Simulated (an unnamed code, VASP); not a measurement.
# Al3SiP2HO12: VASP beside the unnamed code

Aim: how closely do two programs agree when they are given the same cell, functional and k mesh? The cell is taken from a series of runs on this material, whose earlier steps may have relaxed or scaled it; both programs get it as it stands.

Main program and level: unnamed code; plane waves, with VASP 6.6.1 beside it; single point at PBE with D3(BJ).

### Step 1. Set-up

The cell holds 38 atoms: 4 P, 2 Si, 6 Al, 2 H and 24 O. Its edges and angles: a = 9.055 Å, b = 9.055 Å, c = 9.055 Å, α = 90.0°, β = 90.0°, γ = 90.0°. It derives from AlPO4 (Sodalite). As first built, before any earlier steps moved the atoms: kind framework substitution; parent AlPO4; parent_space_group P-43n; supercell [[1, 0, 0], [0, 1, 0], [0, 0, 1]]; change 2 P of an open framework replaced by Si, balanced by 2 H; atoms 38.

### Step 2. The unnamed code: relaxation, PBE with D3(BJ)

The unnamed code runs on its default PAW (the set named soft_2) files.

This run makes the geometry at which the two programs are then compared.

input.yaml reads:

```yaml
crystal:
  lattice:
    - [9.0551, 0.0, 0.0]
    - [0.0, 9.0551, 0.0]
    - [0.0, 0.0, 9.0551]
  atoms:
    - { symbol: P, position: [0.500716, 0.99998, 0.251428] }
    - { symbol: P, position: [0.00215, 0.745637, 0.497821] }
    - { symbol: P, position: [0.004504, 0.252893, 0.501812] }
    - { symbol: P, position: [0.247609, 0.503729, 0.999344] }
    - { symbol: Si, position: [0.502078, 0.000177, 0.745154] }
    - { symbol: Si, position: [0.752782, 0.50039, 0.006612] }
    - { symbol: Al, position: [0.998978, 0.499375, 0.748438] }
    - { symbol: Al, position: [0.99641, 0.501085, 0.248587] }
    - { symbol: Al, position: [0.50114, 0.749704, 0.004831] }
    - { symbol: Al, position: [0.750888, 0.999664, 0.497344] }
    - { symbol: Al, position: [0.49816, 0.248253, 0.004654] }
    - { symbol: Al, position: [0.25273, 0.007041, 0.497971] }
    - { symbol: H, position: [0.780979, 0.554286, 0.782624] }
    - { symbol: H, position: [0.464074, 0.222503, 0.772289] }
    - { symbol: O, position: [0.347511, 0.361582, 0.008442] }
    - { symbol: O, position: [0.49045, 0.138294, 0.842594] }
    - { symbol: O, position: [0.657536, 0.362979, 0.993049] }
    - { symbol: O, position: [0.511668, 0.137819, 0.159158] }
    - { symbol: O, position: [0.340194, 0.638028, 0.99649] }
    - { symbol: O, position: [0.489877, 0.862853, 0.157231] }
    - { symbol: O, position: [0.658805, 0.642372, 0.008811] }
    - { symbol: O, position: [0.508619, 0.864023, 0.839766] }
    - { symbol: O, position: [0.138654, 0.840715, 0.487175] }
    - { symbol: O, position: [0.361827, 0.992178, 0.653854] }
    - { symbol: O, position: [0.138352, 0.153935, 0.508937] }
    - { symbol: O, position: [0.360144, 0.008126, 0.346616] }
    - { symbol: O, position: [0.858809, 0.835047, 0.503777] }
    - { symbol: O, position: [0.640265, 0.991605, 0.346617] }
    - { symbol: O, position: [0.860677, 0.157964, 0.490178] }
    - { symbol: O, position: [0.63904, 0.008923, 0.653624] }
    - { symbol: O, position: [0.84249, 0.490719, 0.137267] }
    - { symbol: O, position: [0.992341, 0.660807, 0.364476] }
    - { symbol: O, position: [0.15423, 0.507138, 0.1395] }
    - { symbol: O, position: [0.003034, 0.345997, 0.36008] }
    - { symbol: O, position: [0.837079, 0.504694, 0.860749] }
    - { symbol: O, position: [0.998476, 0.340427, 0.633404] }
    - { symbol: O, position: [0.158277, 0.497434, 0.857027] }
    - { symbol: O, position: [0.001548, 0.666477, 0.646294] }
  symmetry: { detect: false }
kpoints:
  mp_grid: { grid: [1, 1, 1] }
scf:
  occupations: { method: fermi_dirac, width: 0.05 }
hamiltonian:
  xc: pbe
  dispersion: d3bj
output:
  forces: true
  stress: true
relax:
  f_tol: 0.03
  max_steps: 150
  escape_saddle: false
  cell: { stress_tol: 0.3, fix: [] }
```

Started as:

```sh
$ dft run input.yaml --threads 8 --pin off --max-ram 14336MiB --backend cpu --events-out ev --progress --plain --runs-dir out
```

Numbers of over 12 decimals in the logs are rounded to 6 here.

Output:

```text
Engine: dft, aarch64-unknown-linux-gnu
Pseudopotentials: kind: paw
Pseudopotential: P, paw, valence charge 5, recommended cutoff 420 eV (normal), P.paw
Pseudopotential: Si, paw, valence charge 4, recommended cutoff 420 eV (normal), Si.paw
Pseudopotential: Al, paw, valence charge 3, recommended cutoff 420 eV (normal), Al.paw
Pseudopotential: H, paw, valence charge 1, recommended cutoff 420 eV (normal), H.paw
Pseudopotential: O, paw, valence charge 6, recommended cutoff 420 eV (normal), O.paw
Functional definition: PBE
  parameter kappa = 0.804
  parameter beta = 0.066725
  exchange = pbe_x(kappa = kappa, mu = beta*pi^2/3)
  correlation = pbe_c(beta = beta)
Crystal: 38 atoms, lattice volume = 742.471 Å³
Basis set: ecut = 420 eV, 14411 PW (Γ), exchange–correlation on 128×128×128 points (8 copies of the dense FFT grid, shifted against one another)
Bands: 134, of which v1, the nominal top of the filled ones, is band 96 counted from 1 (95 counted from 0)
Symmetry: 1 space group operations
k-points: 1
Non-local potential: P, projectors of the file, l = 0: 2, l = 1: 2, l = 2: 2
Non-local potential: Si, projectors of the file, l = 0: 2, l = 1: 2, l = 2: 2
Non-local potential: Al, projectors of the file, l = 0: 2, l = 1: 2, l = 2: 1
Non-local potential: H, projectors of the file, l = 0: 2, l = 1: 1
Non-local potential: O, projectors of the file, l = 0: 2, l = 1: 2, l = 2: 1
PAW form: soft (Blöchl's): semilocal exchange-correlation on the pseudo side does not see the compensation charge
PAW one-centre angular grid: P, 110 points (default); XC on 64 Gauss nodes
PAW one-centre angular grid: Si, 110 points (default); XC on 64 Gauss nodes
PAW one-centre angular grid: Al, 110 points (default); XC on 64 Gauss nodes
PAW one-centre angular grid: H, 110 points (default); XC on 64 Gauss nodes
PAW one-centre angular grid: O, 110 points (default); XC on 64 Gauss nodes
Initial density: superposition of atomic densities (neutral atoms: chi_scale 0, normalization atom), corrected by the library's trained network
Initial wavefunctions: pseudopotential atomic-orbital guess
Functional: x = pbe(κ = 0.804, μ = 0.219515), c = pbe(β = 0.066725)
SCF iter   1: F=—  HF=-21203.972008 eV  |F-HF|=—  |Δ(HF+E_count)|=         —  Δρ=2.35e-3  dr2=7.36e-2  ethr=1.77e-3  ⟨swp⟩=7.0  Hψ=712  notcnv=0  defer=23
preconditioner: auto → Resta (q_TF=auto, 2.178 Å⁻¹)  ε∞=2.4  [insulator: Δε(μ)=3.749 eV  Ē_g=16.157 eV  σ=0.050 eV  W_gap=1.00  n_scr=122 (ndim 8)  ℏωp=18.9 eV  f_vac=0.408  D(μ)=0.00/eV (n_scr^D=0)  ε∞_Penn≈2.4  vacuum switching on, ρ_ref=1.9e-2 e/Å³]
SCF iter   2: F=—  HF=-21203.960692 eV  |F-HF|=—  |Δ(HF+E_count)|=   1.13e-2  Δρ=1.14e-3  dr2=1.25e-2  ethr=3.83e-5  ⟨swp⟩=3.0  Hψ=238  notcnv=0  defer=31
SCF iter   3: F=—  HF=-21203.961093 eV  |F-HF|=—  |Δ(HF+E_count)|=   4.01e-4  Δρ=5.52e-4  dr2=2.20e-3  ethr=6.50e-6  ⟨swp⟩=2.0  Hψ=206  notcnv=0  defer=31
SCF iter   4: F=—  HF=-21203.960985 eV  |F-HF|=—  |Δ(HF+E_count)|=   1.08e-4  Δρ=1.86e-4  dr2=1.87e-4  ethr=1.15e-6  ⟨swp⟩=3.0  Hψ=199  notcnv=0  defer=31
SCF iter   5: F=—  HF=-21203.961030 eV  |F-HF|=—  |Δ(HF+E_count)|=   4.52e-5  Δρ=8.64e-5  dr2=3.99e-5  ethr=9.74e-8  ⟨swp⟩=2.0  Hψ=199  notcnv=0  defer=31
SCF iter   6: F=—  HF=-21203.961839 eV  |F-HF|=—  |Δ(HF+E_count)|=   8.09e-4  Δρ=1.66e-5  dr2=1.25e-6  ethr=2.08e-8  ⟨swp⟩=2.0  Hψ=234  notcnv=0  defer=31
SCF iter   7: F=—  HF=-21203.961840 eV  |F-HF|=—  |Δ(HF+E_count)|=   7.55e-7  Δρ=5.99e-6  dr2=1.82e-7  ethr=6.50e-10  ⟨swp⟩=3.0  Hψ=199  notcnv=0  defer=31
SCF iter   8: F=-21203.961840 eV  HF=-21203.961840 eV  |F-HF|=1.58e-8  |Δ(HF+E_count)|=   8.05e-8  Δρ=2.59e-6  dr2=3.56e-8  ethr=5.21e-11  ⟨swp⟩=5.0  Hψ=481  notcnv=0
SCF 1 converged in 8 iterations: F = -21203.961840 eV  dr2 = 3.56e-8
  greatest PAW one-centre occupation: 0.873 electrons in one spin orbital (limit 2), on the O atom at site 34 (counted from 0), in its partial waves of l = 0
relax step   1: F+E_penalty+E_count = -21203.96183970 eV  Δ(F+E_penalty+E_count) = +0.000e0 eV  max|allowed force component| = 7.716e0 eV/Å  Δτ_max = 0.0000 Å  P = +7.563 GPa  Ω = 742.471 Å³  (8 SCF iters, dr2 threshold 1.00e-7 eV, accepted)
Crystal: 38 atoms, lattice volume = 757.115 Å³
Basis set: ecut = 420 eV, 14793 PW (Γ), exchange–correlation on 128×128×128 points (8 copies of the dense FFT grid, shifted against one another)
Initial density: handed on by an earlier stage of this run
Initial wavefunctions: those handed on with the density
iter 1 solved again at ethr=3.29e-4 eV; its pass at ethr=3.10e-3 eV (dr2=6.31e-1 eV) is discarded
SCF iter   1: F=—  HF=-21207.562329 eV  |F-HF|=—  |Δ(HF+E_count)|=         —  Δρ=9.12e-3  dr2=6.43e-1  ethr=3.29e-4  ⟨swp⟩=8.0  Hψ=710  notcnv=0
[...]
iter 1 solved again at ethr=6.91e-7 eV; its pass at ethr=3.10e-3 eV (dr2=1.33e-3 eV) is discarded
SCF iter   1: F=—  HF=-21210.166429 eV  |F-HF|=—  |Δ(HF+E_count)|=         —  Δρ=2.68e-4  dr2=6.88e-5  ethr=6.91e-7  ⟨swp⟩=4.0  Hψ=1133  notcnv=0
preconditioner: auto → Resta (q_TF=auto, 2.196 Å⁻¹)  ε∞=2.5  [insulator: Δε(μ)=5.009 eV  Ē_g=16.031 eV  σ=0.050 eV  W_gap=1.00  n_scr=122 (ndim 8)  ℏωp=19.4 eV  f_vac=0.367  D(μ)=0.00/eV (n_scr^D=0)  ε∞_Penn≈2.5  vacuum switching on, ρ_ref=1.9e-2 e/Å³]
[...]
SCF converged after 5 iterations
Free energy (F): -21210.166298 eV
Harris-Foulkes:  -21210.166298 eV  (|F-HF|=8.69e-10)
Internal energy: -21210.166298 eV  (E = F + TS)
E sigma→0 (E₀):  -21210.166298 eV
Fermi energy:    1.740581 eV
--- Per-component energies (eV) ---
  E_band       = -1491.772704
  E_kinetic    = 4850.435143
  E_local      = -18851.257415  (includes V_loc(G=0)·N_el)
  E_nonlocal   = 1384.779261
  E_hartree    = 7438.287987
  E_xc         = -2399.129721
  E_vxc        = -2812.670867  (∫ρ·V_xc dr)
  E_paw        = -9922.569866  (= ΣΔE_a)
  E_vpaw       = -939.695580  (= ΣTr[D̂ρ^β])
  E_aug_tail   = 0.058596  (compensation charges beyond the density's cutoff)
  E_ewald      = -3707.321388
  E_disp       = -3.448894  (pairwise vdW)
  E_smearing   = -0.000000  (= −TS)
  E_closure    = 0.000000  (closes the sum)
  Σ components = -21210.166298   (vs F -21210.166298, Δ=0.00e0)
--- Forces (eV/Å), atoms counted from 1 ---
  atom   1  P     -0.00479552     0.00393985    -0.01337930
  atom   2  P      0.00391617     0.00159665     0.00099479
  atom   3  P     -0.00622676     0.00987446     0.01242965
  atom   4  P     -0.00210181    -0.00358579     0.00112456
  atom   5  Si    -0.00422068    -0.00284205     0.00157563
  atom   6  Si    -0.00111626     0.00463175     0.00241177
  atom   7  Al     0.00074746    -0.01084355    -0.00122463
  atom   8  Al     0.00262233    -0.00443018    -0.00380325
  atom   9  Al    -0.00188392    -0.00256828     0.00586933
  atom  10  Al     0.00406831     0.00794842    -0.00101786
  atom  11  Al     0.00519448     0.00456660     0.01259248
  atom  12  Al    -0.00374998     0.00374825    -0.00512305
  atom  13  H     -0.00405997    -0.00088500    -0.00368778
  atom  14  H     -0.00201278     0.00068156    -0.00500708
  atom  15  O     -0.00013033     0.00456804    -0.00730374
  atom  16  O     -0.00491075     0.00175274    -0.00008062
  atom  17  O     -0.00481073    -0.00069900    -0.00146734
  atom  18  O      0.00149203    -0.00073033     0.00146637
  atom  19  O      0.00352571     0.00185771     0.00079096
  atom  20  O     -0.00075264    -0.00546624     0.00052241
  atom  21  O      0.00225387     0.00145110    -0.00196731
  atom  22  O      0.00752322    -0.00624809     0.00505916
  atom  23  O      0.00310158     0.00045016    -0.00178337
  atom  24  O      0.00271686    -0.00240099     0.00161514
[...]
atom  31  O     -0.00005616     0.00209142     0.00149860
  atom  32  O      0.00100695    -0.00258934    -0.00345354
  atom  33  O      0.00233833     0.00142234     0.00336905
  atom  34  O      0.00094608     0.00296864    -0.00284849
  atom  35  O     -0.00299386     0.00080329    -0.00125350
  atom  36  O      0.00156448     0.00513882     0.00120059
  atom  37  O     -0.00315781     0.00292124     0.00261422
  atom  38  O     -0.00119621     0.00143739    -0.00081723
  max |Σ_I F_I| component: 1.51e-5 eV/Å
--- Stress (GPa, compression-positive) ---
       -0.180483       0.008991      -0.010173
        0.008992      -0.210513       0.000235
       -0.010165       0.000235      -0.184454
  P = ⅓ Tr σ = -0.1918 GPa (-1.918 kbar)
--- Relaxed structure (22 steps of the walk, 19 accepted, 1 SCFs on fresh bases) ---
  F+E_penalty+E_count = -21210.16629759 eV   max|allowed force component| = 1.338e-2 eV/Å   (the final SCF, on the basis selected at the relaxed cell)
  cell:  # Å, volume = 706.4080 Å³
    - [8.929983, -0.00103784, -0.016805]
    - [-0.00103784, 8.871904, -0.0032678]
    - [-0.016805, -0.0032678, 8.916404]
  atoms:
    - { symbol: P, position: [0.499112, 1.001153, 0.249575] }
    - { symbol: P, position: [-0.00214667, 0.751105, 0.489227] }
    - { symbol: P, position: [0.011532, 0.248620, 0.502619] }
    - { symbol: P, position: [0.253310, 0.504938, 1.003290] }
    - { symbol: Si, position: [0.504641, -0.018625, 0.739327] }
    - { symbol: Si, position: [0.748994, 0.492607, 0.00725987] }
    - { symbol: Al, position: [1.009532, 0.507163, 0.741285] }
    - { symbol: Al, position: [1.009913, 0.493072, 0.248388] }
    - { symbol: Al, position: [0.506576, 0.748872, 0.00934733] }
    - { symbol: Al, position: [0.752627, 1.005492, 0.496969] }
    - { symbol: Al, position: [0.501441, 0.252797, -0.0023087] }
    - { symbol: Al, position: [0.251658, -0.00683992, 0.495457] }
    - { symbol: H, position: [0.799208, 0.662294, 0.817359] }
    - { symbol: H, position: [0.330948, 0.159070, 0.808405] }
    - { symbol: O, position: [0.343564, 0.360979, 0.039055] }
    - { symbol: O, position: [0.431920, 0.135304, 0.842774] }
    - { symbol: O, position: [0.652800, 0.355340, 0.939551] }
    - { symbol: O, position: [0.542591, 0.131910, 0.144460] }
    - { symbol: O, position: [0.353182, 0.635398, 0.952758] }
    - { symbol: O, position: [0.447239, 0.862591, 0.159701] }
    - { symbol: O, position: [0.654415, 0.634635, 0.062447] }
    - { symbol: O, position: [0.560888, 0.859952, 0.859277] }
    - { symbol: O, position: [0.126072, 0.852639, 0.434575] }
    - { symbol: O, position: [0.358550, 0.933389, 0.645468] }
    - { symbol: O, position: [0.143927, 0.149894, 0.556242] }
    - { symbol: O, position: [0.367604, 0.053294, 0.348434] }
    - { symbol: O, position: [0.861040, 0.843760, 0.539624] }
    - { symbol: O, position: [0.639105, 0.960349, 0.341993] }
    - { symbol: O, position: [0.877527, 0.152359, 0.452170] }
    - { symbol: O, position: [0.640841, 0.051935, 0.646921] }
    - { symbol: O, position: [0.875995, 0.437670, 0.120616] }
    - { symbol: O, position: [0.950749, 0.644305, 0.361892] }
    - { symbol: O, position: [0.167169, 0.551529, 0.144601] }
    - { symbol: O, position: [0.063943, 0.346563, 0.370604] }
    - { symbol: O, position: [0.844553, 0.566836, 0.847971] }
    - { symbol: O, position: [0.962803, 0.348360, 0.636700] }
    - { symbol: O, position: [0.146568, 0.463649, 0.871964] }
    - { symbol: O, position: [0.052709, 0.660496, 0.628029] }
```

Wall time 59 s (8 threads of Arm Neoverse N1, shared host); peak memory 0.79 GiB.

[end of part 1 of 2]

[Lines on the potential files, build, host, timing and source positions are cut from VASP's logs without a mark.]

[Logs are printed without paths, hosts, clocks, repeated set-up lines and the standing remarks that a program may print on its own settings, such as how far it seeks lower states.]

[Hosts, paths, dates, database ids (printed as entryN), source tags and the programs' standing remarks are cut or masked in the printed files.]
